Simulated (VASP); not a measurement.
# Cu3Pt (Pm-3m) in VASP: a series of runs

Cu3Pt is run at these levels: r2SCAN; tasks: single point.

Program: VASP 6.6.1. These are calculated values, not measurements. Logs are shortened: lines on timing, memory, paths and dates and some standing lists are left out, and cuts for length are marked.

## 1. The cell of the first run

The structure is cubic, space group Pm-3m (No. 221). Conventional cell: a = 3.646 Å, b = 3.646 Å, c = 3.646 Å, α = 90.00°, β = 90.00°, γ = 90.00°. Cu (site symmetry 4/mmm) has 8 Cu at 2.58 Å and 4 Pt at 2.58 Å within 3.4 Å. Pt (site symmetry m-3m) has 12 Cu at 2.58 Å within 3.4 Å.

## 2. Single point, r2SCAN (12.12 Å³/atom)

Contents of POSCAR:

```
Cu3Pt
1.0
    3.6464279612      0.0000000000      0.0000000000
    0.0000000000      3.6464279612      0.0000000000
    0.0000000000      0.0000000000      3.6464279612
Cu Pt
3 1
Direct
    0.0000000000      0.5000000000      0.5000000000
    0.5000000000      0.0000000000      0.5000000000
    0.5000000000      0.5000000000      0.0000000000
    0.0000000000      0.0000000000      0.0000000000
```

Contents of INCAR.step1:

```
SYSTEM = Cu3Pt
  ALGO = Normal
  EDIFF = 1E-4
  ENCUT = 520
  GGA = PE
  ISMEAR = 0
  LASPH = .True.
  LCHARG = .False.
  LREAL = .False.
  LWAVE = .True.
  NBANDS = 30
  NELM = 100
  PREC = Accurate
  SIGMA = 0.1
```

Contents of INCAR.step2:

```
SYSTEM = Cu3Pt
  ALGO = Normal
  EDIFF = 1E-6
  ENCUT = 520
  ISIF = 2
  ISMEAR = 0
  ISTART = 1
  LASPH = .True.
  LCHARG = .False.
  LMIXTAU = .True.
  LREAL = .False.
  LWAVE = .False.
  METAGGA = R2SCAN
  NBANDS = 30
  NELM = 100
  PREC = Accurate
  SIGMA = 0.1
```

Contents of KPOINTS:

```
k-points
0
Gamma
  12 12 12
  0 0 0
```

Potentials or basis: VASP PAW PBE potentials, release 64 (Cu, Pt).

On the command line:

```
cat potpaw_PBE.64/Cu/POTCAR potpaw_PBE.64/Pt/POTCAR > POTCAR
cp INCAR.step1 INCAR
mpirun -np 1 vasp_std > vasp.out
cp INCAR.step2 INCAR
mpirun -np 1 vasp_std > vasp.out
```

OUTCAR:

```text
SYSTEM = Cu3Pt
   EDIFF = 1E-6
   ENCUT = 520
   ISIF = 2
   ISMEAR = 0
   ISTART = 1
   LASPH = .True.
   LREAL = .False.
   METAGGA = R2SCAN
   NELM = 100
   PREC = Accurate

 ion  position               nearest neighbor table
   1  0.000  0.500  0.500-   2 2.58   3 2.58   4 2.58   3 2.58   4 2.58   2 2.58   4 2.58   4 2.58
                             2 2.58   3 2.58   3 2.58   2 2.58
   2  0.500  0.000  0.500-   1 2.58   3 2.58   4 2.58   3 2.58   4 2.58   1 2.58   3 2.58   3 2.58
                             1 2.58   4 2.58   4 2.58   1 2.58
   3  0.500  0.500  0.000-   1 2.58   2 2.58   4 2.58   1 2.58   2 2.58   2 2.58   4 2.58   2 2.58
                             1 2.58   4 2.58   1 2.58   4 2.58
   4  0.000  0.000  0.000-   1 2.58   2 2.58   3 2.58   1 2.58   2 2.58   1 2.58   3 2.58   1 2.58
                             2 2.58   3 2.58   2 2.58   3 2.58

  LATTYP: Found a simple cubic cell.
 ALAT       =     3.6464279612

  Lattice vectors:

 A1 = (   3.6464279612,   0.0000000000,   0.0000000000)
 A2 = (   0.0000000000,   3.6464279612,   0.0000000000)
 A3 = (   0.0000000000,   0.0000000000,   3.6464279612)

Analysis of symmetry for initial positions (statically):
=====================================================================
 Subroutine PRICEL returns:
 Original cell was already a primitive cell.

 Routine SETGRP: Setting up the symmetry group for a
 simple cubic supercell.

 Subroutine GETGRP returns: Found 48 space group operations
 (whereof 48 operations were pure point group operations)
 out of a pool of 48 trial point group operations.

The static configuration has the point symmetry O_h .

Analysis of symmetry for dynamics (positions and initial velocities):
=====================================================================
 Subroutine PRICEL returns:
 Original cell was already a primitive cell.

 Routine SETGRP: Setting up the symmetry group for a
 simple cubic supercell.

 Subroutine GETGRP returns: Found 48 space group operations
 (whereof 48 operations were pure point group operations)
 out of a pool of 48 trial point group operations.

The dynamic configuration has the point symmetry O_h .

 Subroutine INISYM returns: Found 48 space group operations
 (whereof 48 operations are pure point group operations),
 and found     1 'primitive' translations

----------------------------------------------------------------------------------------

                                     Primitive cell

  volume of cell :      48.4845

  direct lattice vectors                    reciprocal lattice vectors
     3.646427961  0.000000000  0.000000000     0.274240986  0.000000000  0.000000000
     0.000000000  3.646427961  0.000000000     0.000000000  0.274240986  0.000000000
     0.000000000  0.000000000  3.646427961     0.000000000  0.000000000  0.274240986

  length of vectors
     3.646427961  3.646427961  3.646427961     0.274240986  0.274240986  0.274240986

  position of ions in fractional coordinates (direct lattice)
     0.000000000  0.500000000  0.500000000
     0.500000000  0.000000000  0.500000000
     0.500000000  0.500000000  0.000000000
     0.000000000  0.000000000  0.000000000

  ion indices of the primitive-cell ions
   primitive index   ion index
                 1           1
                 2           2
                 3           3
                 4           4

----------------------------------------------------------------------------------------

 KPOINTS: k-points

Automatic generation of k-mesh.
 Grid dimensions read from file:
 generate k-points for:   12   12   12

 Generating k-lattice:

  Cartesian coordinates                     Fractional coordinates (reciprocal lattice)
     0.022853416  0.000000000  0.000000000     0.083333333  0.000000000  0.000000000
     0.000000000  0.022853416  0.000000000     0.000000000  0.083333333  0.000000000
     0.000000000  0.000000000  0.022853416     0.000000000  0.000000000  0.083333333

  Length of vectors
     0.022853416  0.022853416  0.022853416

  Shift w.r.t. Gamma in fractional coordinates (k-lattice)
     0.000000000  0.000000000  0.000000000

 Subroutine IBZKPT returns following result:
 ===========================================

 Found     84 irreducible k-points:

 Following reciprocal coordinates:
            Coordinates               Weight
  0.000000  0.000000  0.000000      1.000000
  0.083333  0.000000  0.000000      6.000000
  0.166667  0.000000  0.000000      6.000000
  0.250000  0.000000  0.000000      6.000000
  0.333333  0.000000  0.000000      6.000000
  0.416667  0.000000  0.000000      6.000000
[... 16 lines left out ...]
  0.333333  0.333333  0.000000     12.000000
  0.416667  0.333333  0.000000     24.000000
 [... further k-points ...]
   k-points           NKPTS =     84   k-points in BZ     NKDIM =     84   number of bands    NBANDS=     30
   number of dos      NEDOS =    301   number of ions     NIONS =      4
   total plane-waves  NPLWV =  21952
   dimension x,y,z NGX =    28 NGY =   28 NGZ =   28
   dimension x,y,z NGXF=    56 NGYF=   56 NGZF=   56
   ions per type =               3   1
   NGX,Y,Z   is equivalent  to a cutoff of  12.77, 12.77, 12.77 a.u.
   NGXF,Y,Z  is equivalent  to a cutoff of  25.53, 25.53, 25.53 a.u.
 SYSTEM =  Cu3Pt
   PREC   = accura    normal or accurate (medium, high low for compatibility)
   ISTART =      1    job   : 0-new  1-cont  2-samecut
   ICHARG =      0    charge: 1-file 2-atom 10-const
   ISPIN  =      1    spin polarized calculation?
   LNONCOLLINEAR =      F non collinear calculations
   LSORBIT =      F    spin-orbit coupling
   LASPH  =      T    aspherical Exc in radial PAW
   ENCUT  =  520.0 eV  38.22 Ry    6.18 a.u.   6.78  6.78  6.78*2*pi/ulx,y,z
   NELM   =    100;   NELMIN=  2; NELMDL=  0     # of ELM steps
   EDIFF  = 0.1E-05   stopping-criterion for ELM
   LREAL  =      F    real-space projection
[... 7 lines left out ...]
   TEBEG  =    0.0;   TEEND  =   0.0 temperature during run
   PSTRESS=    0.0 pullay stress
   NELECT =      43.0000    total number of electrons
   NUPDOWN=      -1.0000    fix difference up-down
   EMIN   =  10.00;   EMAX   =-10.00  energy-range for DOS
   EFERMI =   0.00;   METHOD = LEGACY
   ISMEAR =     0;   SIGMA  =   0.10  broadening in eV -4-tet -1-fermi 0-gaus
   EFERMI_NEDOS =   21; number of points for ismear=-14 and -15
   IALGO  =     38    algorithm
   IMIX   =      4    mixing-type and parameters
     AMIX     =   0.40;   BMIX     =  1.00
     AMIX_MAG =   1.60;   BMIX_MAG =  1.00
  volume/ion in A,a.u.               =      12.12        81.80
  Fermi-wavevector in a.u.,A,eV,Ry     =   1.572884  2.972320 33.660322  2.473964
  Thomas-Fermi vector in A             =   2.674251
   LORBIT       =      0    0 simple, 1 ext, 2 COOP (PROOUT), +10 PAW based schemes
   METAGGA = R2SCAN    functional components
   LHFCALC =     F    Hartree Fock is set to
   AEXX    =    0.0000 exact exchange contribution
   IVDW    =     0    specifies the selected vdW correction
   LEPSILON=     F    determine dielectric tensor
   LRPA    =     F    only Hartree local field effects (RPA)
 non-spin polarized calculation
 Gauss-broadening in eV      SIGMA  =   0.10
  energy-cutoff  :      520.00
  volume of cell :       48.48
 maximum number of plane-waves:      1332
 NGX is ok and might be reduce to    28
   NGX = 13   NGY = 13   NGZ = 13

 number of electron      43.0000023 magnetization

 Free energy of the ion-electron system (eV)
  ---------------------------------------------------
  ext. energy  EPLUGINS =         0.00000000
  ---------------------------------------------------
  free energy    TOTEN  =       -84.59413123 eV

  energy without entropy =      -84.58751811  energy(sigma->0) =      -84.59082467

 E-fermi :   8.6899     XC(G=0): -14.2445

 val. band max:        8.6725892700   @ k =   0.4167   0.2500   0.2500
 cond. band min:       8.6943564297   @ k =   0.4167   0.3333   0.0833
 fundamental gap:      0.0217671597
 Fermi energy:         8.6899345501

 k-point     1 :       0.0000    0.0000    0.0000
  band No.  band energies     occupation
      1      -1.1830      2.00000
      2       2.7183      2.00000
      3       2.7183      2.00000
      4       3.6645      2.00000
      5       3.6645      2.00000
      6       3.6645      2.00000
[... 22 lines left out ...]
     29      21.3273      0.00000
     30      21.3273      0.00000

 k-point     2 :       0.0833    0.0000    0.0000
  band No.  band energies     occupation
      1      -1.0888      2.00000
      2       2.7625      2.00000
      3       2.7654      2.00000
      4       3.6923      2.00000
      5       3.6977      2.00000
      6       3.6977      2.00000
[... 22 lines left out ...]
     29      21.3140      0.00000
     30      21.3140      0.00000

 k-point     3 :       0.1667    0.0000    0.0000
  band No.  band energies     occupation
      1      -0.8103      2.00000
      2       2.8853      2.00000
      3       2.8890      2.00000
      4       3.7732      2.00000
      5       3.7969      2.00000
      6       3.7969      2.00000
[... 22 lines left out ...]
     29      21.0154      0.00000
     30      21.1467      0.00000

 k-point     4 :       0.2500    0.0000    0.0000
  band No.  band energies     occupation
      1      -0.3612      2.00000
      2       2.9983      2.00000
      3       3.0771      2.00000
      4       3.8988      2.00000
      5       3.9604      2.00000
      6       3.9604      2.00000
[... 22 lines left out ...]
     29      20.8159      0.00000
     30      21.0222      0.00000

 k-point     5 :       0.3333    0.0000    0.0000
  band No.  band energies     occupation
      1       0.2297      2.00000
      2       2.9486      2.00000
      3       3.2887      2.00000
      4       4.0520      2.00000
      5       4.1816      2.00000
      6       4.1816      2.00000
[... 22 lines left out ...]
     29      19.9966      0.00000
     30      20.9301      0.00000
[... 526 lines left out ...]
     29      22.4931      0.00000
     30      22.8897      0.00000

 k-point    22 :       0.5000    0.2500    0.0000
  band No.  band energies     occupation
      1       2.0834      2.00000
      2       2.5912      2.00000
      3       3.9932      2.00000
      4       4.3170      2.00000
      5       4.4123      2.00000
      6       4.5926      2.00000
[... 22 lines left out ...]
     29      22.7854      0.00000
     30      23.3680      0.00000

 k-point    23 :       0.3333    0.3333    0.0000
  band No.  band energies     occupation
      1       1.4906      2.00000
      2       3.3463      2.00000
      3       3.9488      2.00000
      4       4.2975      2.00000
      5       4.2987      2.00000
      6       4.5354      2.00000
[... 22 lines left out ...]
     29      21.4214      0.00000
     30      22.1348      0.00000

 k-point    24 :       0.4167    0.3333    0.0000
  band No.  band energies     occupation
      1       2.0769      2.00000
      2       3.1342      2.00000
      3       4.1148      2.00000
      4       4.3353      2.00000
      5       4.4226      2.00000
      6       4.6058      2.00000
[... 22 lines left out ...]
     29      21.9101      0.00000
     30      22.3386      0.00000

 [... further k-points ...]
[... 5 lines left out ...]
  --------------------------------------------------------------------------------------
  -------------------------------------------------------------------------------------
  Total        2.1639250      2.1639250      2.1639250      0.0000000      0.0000000     -0.0000000
  in kB       71.5072159     71.5072159     71.5072159      0.0000000      0.0000000     -0.0000000
  external PRESSURE =      71.5072159 kB  Pullay stress =       0.0000000 kB

 VOLUME and BASIS-vectors are now :
 -----------------------------------------------------------------------------
  energy-cutoff  :      520.00
  volume of cell :       48.48
      direct lattice vectors                 reciprocal lattice vectors
     3.646427961  0.000000000  0.000000000     0.274240986  0.000000000  0.000000000
     0.000000000  3.646427961  0.000000000     0.000000000  0.274240986  0.000000000
     0.000000000  0.000000000  3.646427961     0.000000000  0.000000000  0.274240986

 POSITION                                       TOTAL-FORCE (eV/Angst)
 -----------------------------------------------------------------------------------
      0.00000      1.82321      1.82321         0.000000      0.000000      0.000000
      1.82321      0.00000      1.82321         0.000000      0.000000      0.000000
      1.82321      1.82321      0.00000         0.000000      0.000000      0.000000
      0.00000      0.00000      0.00000         0.000000      0.000000      0.000000
 -----------------------------------------------------------------------------------
    total drift:                                0.000000      0.000000      0.000000

  FREE ENERGIE OF THE ION-ELECTRON SYSTEM (eV)
  ---------------------------------------------------
  free  energy   TOTEN  =       -84.5941312331 eV

  energy  without entropy=      -84.5875181073  energy(sigma->0) =      -84.59082467
```

Wall time 9 min (1 thread of Intel Xeon 8259CL, shared host); peak memory 0.25 GiB.

Results:

```yaml
Free_energy: -84.5941 eV
Pressure: 7.2 GPa
Band_gap_on_the_k_mesh: zero (an odd number of electrons rules out a gap without spin polarisation)
```

Caveat: the cell stands under pressure; the PAW data sets were made with another functional, which shifts forces and pressure a little; spin-orbit coupling is left out, which moves the levels of the heavy elements.

## 3. Single point, r2SCAN

This run uses another cell than the first one, of 12.50 Å³/atom.

Contents of POSCAR:

```
Cu3Pt
1.0
    3.6836389799      0.0000000000      0.0000000000
    0.0000000000      3.6836389799      0.0000000000
    0.0000000000      0.0000000000      3.6836389799
Cu Pt
3 1
Direct
    0.0000000000      0.5000000000      0.5000000000
    0.5000000000      0.0000000000      0.5000000000
    0.5000000000      0.5000000000      0.0000000000
    0.0000000000      0.0000000000      0.0000000000
```

Contents of INCAR.step1:

```
SYSTEM = Cu3Pt
PREC = Accurate
ENCUT = 520
ISMEAR = 0
SIGMA = 0.1
LREAL = .False.
LASPH = .True.
NELM = 60
NBANDS = 30
GGA = PE
ALGO = Normal
EDIFF = 1E-4
LWAVE = .True.
LCHARG = .False.
```

Contents of INCAR.step2:

```
SYSTEM = Cu3Pt
PREC = Accurate
ENCUT = 520
EDIFF = 1E-6
ISMEAR = 0
SIGMA = 0.1
LREAL = .False.
LASPH = .True.
NELM = 60
ALGO = Normal
ISIF = 2
LWAVE = .False.
LCHARG = .True.
METAGGA = R2SCAN
LMIXTAU = .True.
LELF = .True.
LVHAR = .True.
NBANDS = 30
ISTART = 1
```

Contents of KPOINTS:

```
Automatic mesh
0
Gamma
  12 12 12
  0 0 0
```

Potentials or basis: VASP PAW PBE potentials, release 64 (Cu, Pt).

On the command line:

```
cat potpaw_PBE.64/Cu/POTCAR potpaw_PBE.64/Pt/POTCAR > POTCAR
cp INCAR.step1 INCAR
mpirun -np 1 vasp_std > vasp.out
cp INCAR.step2 INCAR
mpirun -np 1 vasp_std > vasp.out
```

Wall time 9.5 min (1 thread of Intel Xeon 8259CL, shared host); peak memory 0.25 GiB.

The run converged. Its results:

* Free energy: -84.6315 eV
* Pressure: 0.8 GPa
* Band gap on the k mesh: zero (an odd number of electrons rules out a gap without spin polarisation)

Levels at points of the mesh, in eV from the Fermi level:
```tsv
k point	band 18	band 19	band 20	band 21	band 22	band 23	band 24	band 25	band 26	band 27
(0.00, 0.00, 0.00)	-0.72	-0.09	-0.09	-0.09	2.06	2.06	2.06	7.61	9.63	9.63
(0.50, 0.00, 0.00)	-1.71	-1.55	-1.27	-1.16	-0.14	7.09	7.09	8.10	8.10	8.44
(0.50, 0.50, 0.00)	-1.91	-1.58	-1.58	-0.02	-0.02	0.90	1.95	9.65	10.96	10.96
(0.50, 0.50, 0.50)	-0.82	-0.78	-0.52	-0.52	-0.33	-0.33	-0.33	4.03	5.97	5.97
```

Caveat: the PAW data sets were made with another functional, which shifts forces and pressure a little; spin-orbit coupling is left out, which moves the levels of the heavy elements.

The gap in the log of VASP goes by the Fermi energy; the results here count the filled bands.